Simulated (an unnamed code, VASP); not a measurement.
# TaC: VASP beside the unnamed code, part 2 of 2

Aim: how closely do two programs agree when they are given the same cell, functional and k mesh? The structure shown is the end of the unnamed-code relaxation below.

VASP 6.6.1 and the unnamed code.

So far. Step 3 (VASP: single point, LDA, pair 1): The run ends at a pressure of 14.89 GPa.

**6. VASP: single point, LDA, pair 2 (continued)**

Level of this step: LDA; plane waves and PAW (C, Ta_pv) (VASP).

Numbers of over 12 decimals in the logs are rounded to 6 here.

OUTCAR, selected parts (step 6):

```text
  Total        0.2332803      0.2332803      1.4120290      0.0000000      0.0000000      0.0000000
  in kB       17.5222675     17.5222675    106.0610482      0.0000000      0.0000000      0.0000000
  external PRESSURE =      47.0351944 kB  Pullay stress =       0.0000000 kB

 POSITION                                       TOTAL-FORCE (eV/Angst)
 -----------------------------------------------------------------------------------
      2.20941      2.20941      2.18482         0.000000      0.000000      0.000000
      0.00000      0.00000      0.00000         0.000000      0.000000      0.000000
 -----------------------------------------------------------------------------------
    total drift:                                0.000000      0.000000      0.000000

  FREE ENERGIE OF THE ION-ELECTRON SYSTEM (eV)
  ---------------------------------------------------
  free  energy   TOTEN  =       -24.2857650520 eV

  energy  without entropy=      -24.2881928224  energy(sigma->0) =      -24.28657431

[... 1 part as in an earlier step ...]

[... 2 further parts left out ...]
[key lines of the parts left out:]
E-fermi :   8.6486
```

The run ends at a pressure of 4.70 GPa.

**7. Comparison**

What differs besides the data sets and the points named for the pairs above, as far as they apply: the data sets hold 17 valence electrons in the unnamed code (on its PAW soft_1 files) and 15 in VASP. Total energies have different zeros and are not compared.

Compared:

| quantity | unnamed code | VASP | difference |
| --- | --- | --- | --- |
| pressure (GPa) | 2.93 | 4.70 | -1.77 |

**8. The unnamed code: relaxation, LDA**

This run makes the geometry at which the two programs are then compared. The cell compared in this pair holds 21.17 Å³, against 21.33 Å³ for the pair before.

The structure compared here is the end of the unnamed-code relaxation.

input.yaml

```yaml
crystal:
  lattice:
    - [0.0, 2.2094122709, 2.1627466939]
    - [2.2094122709, 0.0, 2.1627466939]
    - [2.2094122709, 2.2094122709, 0.0]
  atoms:
    - { symbol: C, position: [0.5, 0.5, 0.5] }
    - { symbol: Ta, position: [0.0, 0.0, 0.0] }
  conventional_axes: [[-1, 1, 1], [1, -1, 1], [1, 1, -1]]
kpoints:
  mp_grid: { grid: [16, 16, 16] }
hamiltonian:
  xc: lda
  pseudopotentials: { kind: paw, paw: { folder: soft_1 }, xc_functional: pbe }
scf:
  occupations: { method: methfessel_paxton, width: 0.2 }
output:
  forces: true
  stress: true
  eigenvalues: true
relax:
  adjacent_minimum: "off"
  f_tol: 0.001
  max_steps: 60
  cell: { stress_tol: 0.01, fix: [c, angles] }
```

Started as:

```bash
> dft run input.yaml --threads 4 --pin off --max-ram 10240MiB --backend cpu --events-out ev --progress --plain --runs-dir out
```

What it wrote:

```text
[...]
Crystal: 2 atoms, lattice volume = 21.115 Å³
Basis set: ecut = 420 eV, 411 PW (Γ)
Bands: 13, of which v1, the nominal top of the filled ones, is band 9 counted from 1 (8 counted from 0)
Symmetry: 16 space group operations
[...]
k-points: 349 of 4096
[...]
k-point 348: bands = [... 5 lower, 15.6725, 16.1762, 18.6803, 18.6803, 23.3005, 24.8463, 24.8463, 28.0323]
--- Relaxed structure (3 steps of the walk, 3 accepted, 1 SCFs on fresh bases) ---
[...]
cell:  # Å, volume = 21.1678 Å³
    - [0, 2.212176, 2.1627466939]
    - [2.212176, 0, 2.1627466939]
    - [2.212176, 2.212176, 0]
  atoms:
    - { symbol: C, position: [0.500000, 0.500000, 0.500000] }
    - { symbol: Ta, position: [0, 0, 0] }
[key lines of the parts left out:]
SCF converged after 4 iterations
Free energy (F): -9927.709755 eV
Fermi energy:    20.496697 eV
P = ⅓ Tr σ = 6.1301 GPa (61.301 kbar)
```

Elapsed: 5.9 s, on 4 threads of Arm Neoverse V1, shared host; peak memory 0.43 GiB.

**9. VASP: single point, LDA, pair 3**

The same cell, functional (in two slightly different forms), mesh and smearing now go to VASP, with its own data sets.

INCAR

```
SYSTEM = TaC
PREC = Accurate
ENCUT = 600
EDIFF = 1E-06
NELM = 120
ISMEAR = 1
SIGMA = 0.2
LREAL = .FALSE.
ALGO = Normal
GGA = CA
NBANDS = 13
LASPH = .TRUE.
LORBIT = 11
LWAVE = .FALSE.
LCHARG = .FALSE.
ISIF = 2
GGA_COMPAT = .FALSE.
KPAR = 2
```

POSCAR

```
TaC
1.0
    0.0000000000      2.2121762930      2.1627466939
    2.2121762930      0.0000000000      2.1627466939
    2.2121762930      2.2121762930      0.0000000000
C Ta
1 1
Direct
    0.5000000000      0.5000000000      0.5000000000
    0.0000000000      0.0000000000      0.0000000000
```

KPOINTS

```
Automatic mesh
0
Gamma
16 16 16
0 0 0
```

The projector-augmented-wave data sets are C and Ta_pv (LDA family, release 64).

Started as:

```bash
> mpirun -np 2 vasp_std
```

What it wrote:

```text
[... set-up lines as in an earlier step ...]
 entering main loop
       N       E                     dE             d eps       ncg     rms          rms(c)
DAV:   1     0.857372662129E+02    0.85737E+02   -0.87395E+03  9082   0.127E+03
DAV:   2    -0.247744548892E+02   -0.11051E+03   -0.10560E+03 10799   0.317E+02
DAV:   3    -0.277414690974E+02   -0.29670E+01   -0.29309E+01 11199   0.464E+01
DAV:   4    -0.277635678133E+02   -0.22099E-01   -0.22091E-01 10114   0.431E+00
[...]
DAV:  10    -0.242654516960E+02    0.29205E-04   -0.68357E-04 11085   0.317E-01    0.391E-02
DAV:  11    -0.242654137732E+02    0.37923E-04   -0.88970E-05 10894   0.833E-02    0.761E-03
DAV:  12    -0.242654141859E+02   -0.41269E-06   -0.63874E-06 10404   0.232E-02
   1 F= -.24265414E+02 E0= -.24265995E+02  d E =0.174205E-02
```

Parts of OUTCAR (step 9):

```text
  Total        0.2335110      0.2335110      2.6843589      0.0000000      0.0000000     -0.0000000
  in kB       17.6743251     17.6743251    203.1777020      0.0000000      0.0000000     -0.0000000
  external PRESSURE =      79.5087840 kB  Pullay stress =       0.0000000 kB

 POSITION                                       TOTAL-FORCE (eV/Angst)
 -----------------------------------------------------------------------------------
      2.21218      2.21218      2.16275        -0.000000     -0.000000      0.000000
      0.00000      0.00000      0.00000         0.000000      0.000000     -0.000000
 -----------------------------------------------------------------------------------
    total drift:                                0.000000      0.000000      0.000000

  FREE ENERGIE OF THE ION-ELECTRON SYSTEM (eV)
  ---------------------------------------------------
  free  energy   TOTEN  =       -24.2654141859 eV

  energy  without entropy=      -24.2671562313  energy(sigma->0) =      -24.26599487

[... 1 part as in an earlier step ...]

[... 2 further parts left out ...]
[key lines of the parts left out:]
E-fermi :   8.7540
```

The run ends at a pressure of 7.95 GPa.

**10. Side by side**

What differs besides the data sets and the points named for the pairs above, as far as they apply: the data sets hold 17 valence electrons in the unnamed code (on its PAW soft_1 files) and 15 in VASP. Total energies have different zeros and are not compared.

Compared:

| quantity | unnamed code | VASP | difference |
| --- | --- | --- | --- |
| pressure (GPa) | 6.13 | 7.95 | -1.82 |

**11. What came out**

```json
{
 "difference in pressure (single point, LDA, pair 1)": "-1.9 GPa",
 "difference in pressure (single point, LDA, pair 2)": "-1.8 GPa",
 "difference in pressure (single point, LDA, pair 3)": "-1.8 GPa"
}
```

**Reading.** The difference in pressure is -1.9 GPa (single point, LDA, pair 1), beyond the 1 GPa picked in this series as the mark of a large difference. The data sets hold unlike numbers of valence electrons (17 in the unnamed code and 15 in VASP), so part of the differences may come from the potentials. What causes the difference of the single point, LDA, pair 1 pair stays open here. What causes the difference of the single point, LDA, pair 2 pair stays open here. What causes the difference of the single point, LDA, pair 3 pair stays open here. 5 further pairs of this series are not shown here. Such differences can come from data sets, numerical settings and the points named under the comparisons, not from the functional's error against experiment.

[Lines on the potential files, build, host, timing and source positions are cut from VASP's logs without a mark.]

[Logs are printed without paths, hosts, clocks, repeated set-up lines and the standing remarks that a program may print on its own settings, such as how far it seeks lower states.]

[Hosts, paths, dates, database ids (printed as entryN), source tags and the programs' standing remarks are cut or masked in the printed files.]

[VASP runs that did not converge can be left out without a line of their own.]
